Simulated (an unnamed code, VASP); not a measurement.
# MoS2 in two plane-wave programs, part 2 of 3

Aim: how closely do two programs agree when they are given the same cell, functional and k mesh? The cell is taken from a series of runs on this material, whose earlier steps may have relaxed, scaled, displaced or heated it; both programs get it as it stands.

VASP 6.6.1 and the unnamed code.

So far: Starting point; VASP: zone-centre phonons, PBE.

### 2. VASP: zone-centre phonons, PBE (continued)

Level of this step: PBE, no spin polarisation; plane waves and PAW (Mo_sv, S) (VASP).

OUTCAR, selected parts (step 2):

```text
ion  position               nearest neighbor table
   1  0.333  0.667  0.250-   4 2.41   6 2.41   4 2.41   6 2.41   4 2.41   6 2.41
   2  0.667  0.333  0.750-   3 2.41   5 2.41   3 2.41   5 2.41   3 2.41   5 2.41
   3  0.333  0.667  0.644-   2 2.41   2 2.41   2 2.41
   4  0.667  0.333  0.144-   1 2.41   1 2.41   1 2.41
   5  0.333  0.667  0.856-   2 2.41   2 2.41   2 2.41
   6  0.667  0.333  0.356-   1 2.41   1 2.41   1 2.41

  LATTYP: Found a hexagonal cell.
 ALAT       =     3.1851571084
 C/A-ratio  =     4.6417776154

 Subroutine GETGRP returns: Found 24 space group operations
 (whereof 12 operations were pure point group operations)

The static configuration has the point symmetry D_3d.
 The point group associated with its full space group is D_6h.

 Found     38 irreducible k-points:

   k-points           NKPTS =     38   k-points in BZ     NKDIM =     38   number of bands    NBANDS=     32

   dimension x,y,z NGX =    24 NGY =   24 NGZ =  108
   dimension x,y,z NGXF=    48 NGYF=   48 NGZF=  216

   ENCUT  =  500.0 eV  36.75 Ry    6.06 a.u.   5.81  5.81 26.96*2*pi/ulx,y,z

   NELECT =      52.0000    total number of electrons

 k-points in reciprocal lattice and weights: Automatic mesh
   0.00000000  0.00000000  0.00000000       0.002
   0.08333333  0.00000000  0.00000000       0.014
   0.16666667  0.00000000  0.00000000       0.014
   0.25000000  0.00000000  0.00000000       0.014
   0.33333333  0.00000000  0.00000000       0.014
   0.41666667  0.00000000  0.00000000       0.014
   0.50000000  0.00000000  0.00000000       0.007
   0.08333333  0.08333333  0.00000000       0.014
   0.16666667  0.08333333  0.00000000       0.028
[...]
0.33333333  0.25000000  0.33333333       0.056
   0.33333333  0.33333333  0.33333333       0.009

 average (electrostatic) potential at core
       1 -77.0192       2 -77.0192       3 -86.6816       4 -86.6816       5 -86.6816
       6 -86.6816

  Total       -0.0786027     -0.0786027     -0.1148470      0.0000000      0.0000000      0.0000000
[...]
2     0.00000     0.48423     0.00000
    3    -0.00000     0.00000     0.11637

 Eigenvectors and eigenvalues of the dynamical matrix
 ----------------------------------------------------

   1 f  =   13.722609 THz    86.221695 2PiTHz  457.736965 cm-1    56.752125 meV
             X         Y         Z           dx          dy          dz
      0.000000  1.838951  3.696198     0.000000   -0.000000   -0.447229
      1.592579  0.919476 11.088593    -0.000000   -0.000000    0.447229
      0.000000  1.838951  9.526001    -0.000000    0.000000   -0.387289
      1.592579  0.919476  2.133606    -0.000000    0.000000    0.387289
      0.000000  1.838951 12.651185    -0.000000    0.000000   -0.387289
      1.592579  0.919476  5.258790    -0.000000    0.000000    0.387289

   2 f  =   13.706120 THz    86.118089 2PiTHz  457.186937 cm-1    56.683930 meV
             X         Y         Z           dx          dy          dz
      0.000000  1.838951  3.696198    -0.000000    0.000000    0.447471
      1.592579  0.919476 11.088593    -0.000000   -0.000000    0.447471
      0.000000  1.838951  9.526001    -0.000000    0.000000   -0.387150
      1.592579  0.919476  2.133606     0.000000   -0.000000   -0.387150
      0.000000  1.838951 12.651185    -0.000000    0.000000   -0.387150
      1.592579  0.919476  5.258790     0.000000   -0.000000   -0.387150

   3 f  =   12.025823 THz    75.560474 2PiTHz  401.138276 cm-1    49.734785 meV
             X         Y         Z           dx          dy          dz
      0.000000  1.838951  3.696198    -0.000000    0.000000    0.000000
      1.592579  0.919476 11.088593     0.000000   -0.000000   -0.000000
      0.000000  1.838951  9.526001    -0.000000    0.000000    0.500000
      1.592579  0.919476  2.133606     0.000000   -0.000000   -0.500000
      0.000000  1.838951 12.651185    -0.000000    0.000000   -0.500000
      1.592579  0.919476  5.258790     0.000000   -0.000000    0.500000

   4 f  =   11.870039 THz    74.581656 2PiTHz  395.941892 cm-1    49.090516 meV
             X         Y         Z           dx          dy          dz
      0.000000  1.838951  3.696198     0.000000   -0.000000    0.000000
      1.592579  0.919476 11.088593    -0.000000    0.000000    0.000000
      0.000000  1.838951  9.526001     0.000000   -0.000000   -0.500000
      1.592579  0.919476  2.133606    -0.000000    0.000000   -0.500000
      0.000000  1.838951 12.651185     0.000000   -0.000000    0.500000
      1.592579  0.919476  5.258790     0.000000   -0.000000    0.500000

   5 f  =   11.170156 THz    70.184160 2PiTHz  372.596298 cm-1    46.196033 meV
             X         Y         Z           dx          dy          dz
      0.000000  1.838951  3.696198    -0.000001   -0.447183   -0.000000
      1.592579  0.919476 11.088593     0.000001    0.447183   -0.000000
      0.000000  1.838951  9.526001    -0.000001   -0.387316    0.000000
      1.592579  0.919476  2.133606     0.000001    0.387316   -0.000000
      0.000000  1.838951 12.651185    -0.000001   -0.387316   -0.000000
      1.592579  0.919476  5.258790     0.000001    0.387316    0.000000

   6 f  =   11.170156 THz    70.184160 2PiTHz  372.596298 cm-1    46.196033 meV
             X         Y         Z           dx          dy          dz
      0.000000  1.838951  3.696198    -0.447183    0.000001   -0.000000
      1.592579  0.919476 11.088593     0.447183   -0.000001   -0.000000
      0.000000  1.838951  9.526001    -0.387316    0.000001   -0.000000
      1.592579  0.919476  2.133606     0.387316   -0.000001    0.000000
      0.000000  1.838951 12.651185    -0.387316    0.000001    0.000000
      1.592579  0.919476  5.258790     0.387316   -0.000001   -0.000000

   7 f  =   11.164050 THz    70.145796 2PiTHz  372.392629 cm-1    46.170781 meV
             X         Y         Z           dx          dy          dz
      0.000000  1.838951  3.696198    -0.000001   -0.447357   -0.000000
      1.592579  0.919476 11.088593    -0.000001   -0.447357    0.000000
      0.000000  1.838951  9.526001     0.000001    0.387215    0.000000
      1.592579  0.919476  2.133606     0.000001    0.387215   -0.000000
      0.000000  1.838951 12.651185     0.000001    0.387215   -0.000000
      1.592579  0.919476  5.258790     0.000001    0.387215    0.000000

   8 f  =   11.164050 THz    70.145796 2PiTHz  372.392629 cm-1    46.170781 meV
             X         Y         Z           dx          dy          dz
      0.000000  1.838951  3.696198    -0.447357    0.000001   -0.000000
      1.592579  0.919476 11.088593    -0.447357    0.000001   -0.000000
      0.000000  1.838951  9.526001     0.387215   -0.000001   -0.000000
      1.592579  0.919476  2.133606     0.387215   -0.000001    0.000000
      0.000000  1.838951 12.651185     0.387215   -0.000001    0.000000
      1.592579  0.919476  5.258790     0.387215   -0.000001   -0.000000

   9 f  =    8.274850 THz    51.992414 2PiTHz  276.019276 cm-1    34.222013 meV
             X         Y         Z           dx          dy          dz
      0.000000  1.838951  3.696198     0.000000   -0.000000    0.000000
      1.592579  0.919476 11.088593    -0.000000   -0.000000    0.000000
      0.000000  1.838951  9.526001    -0.000000    0.500000    0.000000
      1.592579  0.919476  2.133606    -0.000000    0.500000    0.000000
      0.000000  1.838951 12.651185     0.000000   -0.500000   -0.000000
      1.592579  0.919476  5.258790     0.000000   -0.500000   -0.000000

  10 f  =    8.274850 THz    51.992414 2PiTHz  276.019276 cm-1    34.222013 meV
             X         Y         Z           dx          dy          dz
      0.000000  1.838951  3.696198     0.000000    0.000000   -0.000000
      1.592579  0.919476 11.088593     0.000000   -0.000000   -0.000000
      0.000000  1.838951  9.526001    -0.500000   -0.000000   -0.000000
      1.592579  0.919476  2.133606    -0.500000   -0.000000   -0.000000
      0.000000  1.838951 12.651185     0.500000    0.000000   -0.000000
      1.592579  0.919476  5.258790     0.500000    0.000000   -0.000000

  11 f  =    8.273592 THz    51.984510 2PiTHz  275.977316 cm-1    34.216811 meV
             X         Y         Z           dx          dy          dz
      0.000000  1.838951  3.696198     0.000000    0.000000    0.000000
      1.592579  0.919476 11.088593    -0.000000    0.000000   -0.000000
      0.000000  1.838951  9.526001     0.000000   -0.500000   -0.000000
      1.592579  0.919476  2.133606    -0.000000    0.500000    0.000000
      0.000000  1.838951 12.651185    -0.000000    0.500000   -0.000000
      1.592579  0.919476  5.258790     0.000000   -0.500000   -0.000000

  12 f  =    8.273592 THz    51.984510 2PiTHz  275.977316 cm-1    34.216811 meV
             X         Y         Z           dx          dy          dz
      0.000000  1.838951  3.696198     0.000000    0.000000   -0.000000
      1.592579  0.919476 11.088593    -0.000000    0.000000    0.000000
      0.000000  1.838951  9.526001     0.500000    0.000000    0.000000
      1.592579  0.919476  2.133606    -0.500000   -0.000000   -0.000000
      0.000000  1.838951 12.651185    -0.500000   -0.000000   -0.000000
      1.592579  0.919476  5.258790     0.500000    0.000000   -0.000000

  13 f/i=    0.002587 THz     0.016257 2PiTHz    0.086304 cm-1     0.010700 meV
             X         Y         Z           dx          dy          dz
      0.000000  1.838951  3.696198    -0.000000    0.000000    0.547513
      1.592579  0.919476 11.088593    -0.000000    0.000000    0.547513
      0.000000  1.838951  9.526001    -0.000000    0.000000    0.316409
      1.592579  0.919476  2.133606    -0.000000    0.000000    0.316409
      0.000000  1.838951 12.651185    -0.000000    0.000000    0.316409
      1.592579  0.919476  5.258790    -0.000000    0.000000    0.316409
    [... 43 further lines ...]
      0.000000  1.838951 12.651185    -0.003839    0.316183   -0.000000
      1.592579  0.919476  5.258790     0.003839   -0.316183    0.000000

 MACROSCOPIC STATIC DIELECTRIC TENSOR IONIC CONTRIBUTION
 ------------------------------------------------------
           0.133365    -0.000000     0.000000
          -0.000000     0.133365    -0.000000
           0.000000    -0.000000     0.005109
 ------------------------------------------------------

 ELASTIC MODULI CONTR FROM IONIC RELAXATION (kBar)
 Direction    XX          YY          ZZ          XY          YZ          ZX
 --------------------------------------------------------------------------------
 XX        -288.6661   -212.0821   -745.4691      0.0000      0.0000      0.0000
 YY        -212.0821   -288.6661   -745.4691     -0.0000      0.0000     -0.0000
 ZZ        -745.4691   -745.4691  -2219.5752     -0.0000      0.0000      0.0000
 XY           0.0000     -0.0000     -0.0000    -38.2920     -0.0000     -0.0000
 YZ           0.0000      0.0000      0.0000     -0.0000  -1160.9447     -0.0000
 ZX           0.0000     -0.0000      0.0000     -0.0000     -0.0000   -917.8656
 --------------------------------------------------------------------------------

 PIEZOELECTRIC TENSOR IONIC CONTR  for field in x, y, z        (C/m^2)
          XX          YY          ZZ          XY          YZ          ZX
  --------------------------------------------------------------------------------
  x     0.00000    -0.00000     0.00000     0.00000    -0.00000    -0.00000
  y    -0.00000     0.00000     0.00000     0.00000    -0.00000    -0.00000
  z    -0.00000    -0.00000    -0.00000     0.00000     0.00000     0.00000
```

This run has no spin polarisation, so a moment on Mo, if there is one, isn't seen.

(Continued in part 3 of 3.)

[Lines on the potential files, build, host, timing and source positions are cut from VASP's logs without a mark.]

[Logs are printed without paths, hosts, clocks, repeated set-up lines and the standing remarks that a program may print on its own settings, such as how far it seeks lower states.]

[Hosts, paths, dates, database ids (printed as entryN), source tags and the programs' standing remarks are cut or masked in the printed files.]

[VASP runs that did not converge can be left out without a line of their own.]
